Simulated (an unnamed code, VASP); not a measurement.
# CuI in two plane-wave programs, part 2 of 2

One calculation is typed for both programs; each brings its own data sets. How far apart do they land? The cell is taken from a series of runs on this material, whose earlier steps may have relaxed, scaled, displaced or heated it; both programs get it as it stands.

VASP 6.6.1 and the unnamed code.

So far: The structure; the unnamed code: relaxation of cell and atoms, LDA.

## (3) VASP: relaxation of cell and atoms, LDA

Level of this step: LDA; plane waves and PAW (Cu, I) (VASP).

The same cell, functional (in two slightly different forms), mesh and smearing now go to VASP, with its own data sets.

Lines of VASP's logs that name or quote its potential files are left out.

The input, INCAR:

```
SYSTEM = CuI
PREC = Accurate
ENCUT = 600
EDIFF = 1E-07
NELM = 120
ISMEAR = 0
SIGMA = 0.02
LREAL = .FALSE.
ALGO = Normal
GGA = PW92
NBANDS = 24
LASPH = .TRUE.
LORBIT = 11
LWAVE = .FALSE.
LCHARG = .FALSE.
ISIF = 3
IBRION = 2
NSW = 80
EDIFFG = -0.005
GGA_COMPAT = .FALSE.
NELMIN = 4
EFERMI = MIDGAP
```

The input, POSCAR:

```
CuI
1.0
    4.0073330000      0.0000000000      0.0000000000
   -2.0036660000      3.4704520000      0.0000000000
    0.0000000000      0.0000000000      7.0170500000
Cu I
2 2
Direct
    0.6666668108      0.3333334165      0.5941580864
    0.3333334774      0.6666667499      0.4058419136
    0.3333334774      0.6666667499      0.7673398365
    0.6666668108      0.3333334165      0.2326601635
```

The input, KPOINTS:

```
Automatic mesh
0
Gamma
9 9 4
0 0 0
```

PAW data sets: Cu and I (LDA family, release 64).

Command:

```
$ mpirun -np 1 vasp_std
```

Numbers of over 12 decimals in the logs are rounded to 6 here.

What it wrote:

```text
[banner, memory and clock lines left out]
running    1 mpi-ranks, on    1 nodes
 distrk:  each k-point on    1 cores,    1 groups
 distr:  one band on    1 cores,    1 groups

 POSCAR found type information on POSCAR CuI
 POSCAR found :  2 types and       4 ions
|                                                                             |
|               ----> ADVICE to this user running VASP <----                  |
|                                                                             |
|     You enforced a specific xc type in the INCAR file but a different       |
|     [... a line on the potential file left out ...]
|     I HOPE YOU KNOW WHAT YOU ARE DOING!                                     |
|                                                                             |

 LDA part: xc-table for (Slater(with rela. corr.)+PW92), standard interpolation
 POSCAR, INCAR and KPOINTS ok, starting setup
 FFT: planning ... GRIDC
 FFT: planning ... GRID_SOFT
 FFT: planning ... GRID
 WAVECAR not read
 entering main loop
       N       E                     dE             d eps       ncg     rms          rms(c)
DAV:   1     0.280812439916E+03    0.28081E+03   -0.16871E+04  2072   0.193E+03
DAV:   2     0.138230518828E+02   -0.26699E+03   -0.25763E+03  2064   0.353E+02
DAV:   3    -0.135762238364E+02   -0.27399E+02   -0.26885E+02  2952   0.136E+02
DAV:   4    -0.147810486358E+02   -0.12048E+01   -0.12023E+01  2728   0.255E+01
DAV:   5    -0.148251585254E+02   -0.44110E-01   -0.44105E-01  3320   0.483E+00    0.110E+01
DAV:   6    -0.145057000389E+02    0.31946E+00   -0.12151E+01  2344   0.869E+01    0.694E+00
DAV:   7    -0.139956838312E+02    0.51002E+00   -0.31619E+00  2496   0.572E+01    0.350E+00
DAV:   8    -0.140117424427E+02   -0.16059E-01   -0.30429E-01  3328   0.681E+00    0.107E+00
DAV:   9    -0.139907363483E+02    0.21006E-01   -0.91151E-02  2976   0.837E+00    0.522E-01
DAV:  10    -0.139916010490E+02   -0.86470E-03   -0.72048E-03  3280   0.123E+00    0.305E-01
DAV:  11    -0.139908892724E+02    0.71178E-03   -0.29386E-03  2728   0.157E+00    0.100E-01
DAV:  12    -0.139909226503E+02   -0.33378E-04   -0.48455E-04  2448   0.125E-01    0.243E-02
DAV:  13    -0.139909239741E+02   -0.13238E-05   -0.17267E-05  3136   0.386E-02    0.286E-02
DAV:  14    -0.139909240346E+02   -0.60452E-07   -0.14128E-05  3112   0.806E-02    0.300E-02
DAV:  15    -0.139909225167E+02    0.15178E-05   -0.32892E-06  2984   0.549E-02    0.565E-03
DAV:  16    -0.139909224927E+02    0.23994E-07   -0.37092E-07  2288   0.669E-03
   1 F= -.13990922E+02 E0= -.13990922E+02  d E =-.139909E+02
[... from here on, the cycles between the ionic steps are left out ...]
   2 F= -.13990976E+02 E0= -.13990976E+02  d E =-.535703E-04
   3 F= -.13991015E+02 E0= -.13991015E+02  d E =-.923889E-04
   4 F= -.13991015E+02 E0= -.13991015E+02  d E =-.929833E-04
   5 F= -.13991047E+02 E0= -.13991047E+02  d E =-.313452E-04
   6 F= -.13991063E+02 E0= -.13991063E+02  d E =-.471497E-04
   7 F= -.13991070E+02 E0= -.13991070E+02  d E =-.544512E-04
   8 F= -.13991066E+02 E0= -.13991066E+02  d E =-.506300E-04
   9 F= -.13991072E+02 E0= -.13991072E+02  d E =-.576794E-05
  10 F= -.13991071E+02 E0= -.13991071E+02  d E =-.498297E-05
  11 F= -.13991072E+02 E0= -.13991072E+02  d E =-.581582E-05
  12 F= -.13991087E+02 E0= -.13991087E+02  d E =-.146515E-04
 ZBRENT: can't locate minimum, use default step
 trial-energy change:   -0.000015  1 .order   -0.000015   -0.000017   -0.000013
 step:   1.6933(harm=  1.9492)  dis= 0.00281  next Energy=   -13.991110 (dE=-0.383E-04)
 bond charge predicted
       N       E                     dE             d eps       ncg     rms          rms(c)
DAV:   1    -0.139910453642E+02    0.41280E-04   -0.51489E-02  2064   0.139E+00    0.186E-02
DAV:   2    -0.139911116693E+02   -0.66305E-04   -0.68757E-04  3224   0.291E-01    0.152E-02
DAV:   3    -0.139911087044E+02    0.29649E-05   -0.98474E-06  2696   0.819E-02    0.935E-03
DAV:   4    -0.139911080450E+02    0.65940E-06   -0.12886E-06  3200   0.178E-02    0.655E-03
DAV:   5    -0.139911073051E+02    0.73994E-06   -0.20446E-06  3280   0.226E-02    0.990E-04
DAV:   6    -0.139911073041E+02    0.93905E-09   -0.53379E-08  1160   0.429E-03
  13 F= -.13991107E+02 E0= -.13991107E+02  d E =-.353823E-04
 curvature:  -2.87 expect dE=-0.243E-04 dE for cont linesearch -0.223E-06
 trial: gam=-0.13530 g(F)=  0.154E-05 g(S)=  0.691E-05 ort = 0.304E-05 (trialstep = 0.677E+00)
 search vector abs. value=  0.981E-05
 reached required accuracy - stopping structural energy minimisation
```

Parts of OUTCAR (step 3):

```text
ion  position               nearest neighbor table
   1  0.667  0.333  0.594-   4 2.54   3 2.61   3 2.61   3 2.61   2 2.66   2 2.66   2 2.66
   2  0.333  0.667  0.406-   3 2.54   4 2.61   4 2.61   4 2.61   1 2.66   1 2.66   1 2.66
   3  0.333  0.667  0.767-   2 2.54   1 2.61   1 2.61   1 2.61
   4  0.667  0.333  0.233-   1 2.54   2 2.61   2 2.61   2 2.61

  LATTYP: Found a hexagonal cell.
 ALAT       =     4.0073330000
 C/A-ratio  =     1.7510523832

 Subroutine GETGRP returns: Found 12 space group operations
 (whereof 12 operations were pure point group operations)

The static configuration has the point symmetry D_3d.

 Found     43 irreducible k-points:

   k-points           NKPTS =     43   k-points in BZ     NKDIM =     43   number of bands    NBANDS=     24

   dimension x,y,z NGX =    32 NGY =   32 NGZ =   56
   dimension x,y,z NGXF=    64 NGYF=   64 NGZF=  112

   ENCUT  =  600.0 eV  44.10 Ry    6.64 a.u.   8.00  8.00 14.01*2*pi/ulx,y,z

   NELECT =      36.0000    total number of electrons

 k-points in reciprocal lattice and weights: Automatic mesh
   0.00000000  0.00000000  0.00000000       0.003
   0.11111111 -0.00000000  0.00000000       0.019
   0.22222222  0.00000000  0.00000000       0.019
   0.33333333  0.00000000  0.00000000       0.019
   0.44444444  0.00000000  0.00000000       0.019
   0.11111111  0.11111111  0.00000000       0.019
   0.22222222  0.11111111  0.00000000       0.037
   0.33333333  0.11111111  0.00000000       0.037
   0.44444444  0.11111111  0.00000000       0.019
[...]
0.33333333  0.22222222  0.50000000       0.037
   0.33333333  0.33333333  0.50000000       0.006

 average (electrostatic) potential at core
       1 -65.9865       2 -65.9865       3 -91.7173       4 -91.7173

 E-fermi :   6.1367

 k-point     1 :       0.0000    0.0000    0.0000
  band No.  band energies     occupation
    ...
     14       4.8311      2.00000
     15       4.8311      2.00000
     16       4.8767      2.00000
     17       5.3353      2.00000
     18       5.3353      2.00000
     19       6.9381      0.00000
     20       8.3652      0.00000
     21      10.0492      0.00000
     22      11.0556      0.00000
     23      11.0556      0.00000
    ...

 k-point     2 :       0.1111   -0.0000    0.0000
  band No.  band energies     occupation
    ...
     14       4.2459      2.00000
     15       4.6979      2.00000
     16       4.8082      2.00000
     17       5.1003      2.00000
     18       5.2881      2.00000
     19       7.4072      0.00000
     20       8.8196      0.00000
     21      10.3661      0.00000
     22      10.6675      0.00000
     23      11.0396      0.00000
    ...

 k-point     3 :       0.2222    0.0000    0.0000
  band No.  band energies     occupation
    ...
     14       3.8127      2.00000
     15       4.1479      2.00000
     16       4.3810      2.00000
     17       4.9069      2.00000
     18       5.1947      2.00000
     19       8.0365      0.00000
     20       9.0013      0.00000
     21       9.6956      0.00000
     22      10.9117      0.00000
     23      11.0814      0.00000
    ...

  Total        0.0148221      0.0148221      0.0115715      0.0000000      0.0000000      0.0000000
  in kB        0.2428012      0.2428011      0.1895536      0.0000000      0.0000000      0.0000000
  external PRESSURE =       0.2250520 kB  Pullay stress =       0.0000000 kB

  energy-cutoff  :      600.00
  volume of cell :       97.81
      direct lattice vectors                 reciprocal lattice vectors
     4.012175278  0.000000001 -0.000000000     0.249241354  0.143899534  0.000000000
    -2.006087138  3.474645535  0.000000000    -0.000000000  0.287799141  0.000000000
    -0.000000000 -0.000000000  7.015839493     0.000000000 -0.000000000  0.142534618

 POSITION                                       TOTAL-FORCE (eV/Angst)
 -----------------------------------------------------------------------------------
      2.00609      1.15822      4.17345        -0.000000     -0.000000      0.001510
      0.00000      2.31643      2.84239         0.000000      0.000000     -0.001510
      0.00000      2.31643      5.38184        -0.000000     -0.000000      0.003703
      2.00609      1.15822      1.63400         0.000000      0.000000     -0.003703
 -----------------------------------------------------------------------------------
    total drift:                               -0.000578     -0.000406     -0.000000

  FREE ENERGIE OF THE ION-ELECTRON SYSTEM (eV)
  ---------------------------------------------------
  free  energy   TOTEN  =       -13.9911073041 eV

  energy  without entropy=      -13.9911073041  energy(sigma->0) =      -13.99110730

 reached required accuracy - stopping structural energy minimisation

 total charge
# of ion       s       p       d       tot
------------------------------------------
    1        0.357   0.338   9.316  10.011
    2        0.357   0.338   9.316  10.011
    3        1.509   2.752   0.060   4.321
    4        1.509   2.752   0.060   4.321
--------------------------------------------------
tot          3.734   6.179  18.751  28.664

[... 3 further parts left out ...]
```

CONTCAR:

```
CuI
   1.00000000000000
     4.0121752782813065    0.0000000006974257   -0.0000000000000001
    -2.0060871379324881    3.4746455350048060    0.0000000000000000
    -0.0000000000000001   -0.0000000000000000    7.0158394934659007
  Cu              I
     2     2
Direct
     0.6666668108000025    0.3333334164999968    0.5948614502425928
     0.3333334773999965    0.6666667499000027    0.4051385497574070
     0.3333334773999965    0.6666667499000027    0.7670980680946298
     0.6666668108000025    0.3333334164999968    0.2329019319053701
```

## (4) Side by side

Known differences besides the potentials themselves: the data sets hold 72 valence electrons in the unnamed code (on its default PAW (the set named soft_2) files) and 36 in VASP; the cutoff is 420 eV in the unnamed code and 600 eV in VASP; VASP's log shows a relativistic correction to its local exchange, the unnamed code's none; the unnamed code adds a Pulay correction to the stress that steers its cell, VASP none. Total energies have different zeros and are not compared.

The two programs side by side:

```tsv
quantity	unnamed code	VASP	difference
volume (Å³)	97.59	97.81	-0.22 %
edge a after relaxation, in the typed setting (Å)	4.007	4.012	-0.12 %
edge c after relaxation, in the typed setting (Å)	7.017	7.016	+0.02 %
```

## (5) What came out

| Quantity | Value |
| --- | --- |
| difference in volume (relaxation of cell and atoms, LDA) | -0.22 % |

What this shows: The difference in volume is -0.22 % (relaxation of cell and atoms, LDA), within the 1.2 % picked in this series as the mark of a large difference, as far as the stopping tolerances let one tell. The data sets hold unlike numbers of valence electrons (72 in the unnamed code and 36 in VASP), so part of the differences may come from the potentials. Such differences can come from data sets, numerical settings and the points named under the comparisons, not from the functional's error against experiment.

[Lines on the potential files, build, host, timing and source positions are cut from VASP's logs without a mark.]

[Logs are printed without paths, hosts, clocks, repeated set-up lines and the standing remarks that a program may print on its own settings, such as how far it seeks lower states.]

[Hosts, paths, dates, database ids (printed as entryN), source tags and the programs' standing remarks are cut or masked in the printed files.]

[VASP runs that did not converge can be left out without a line of their own.]
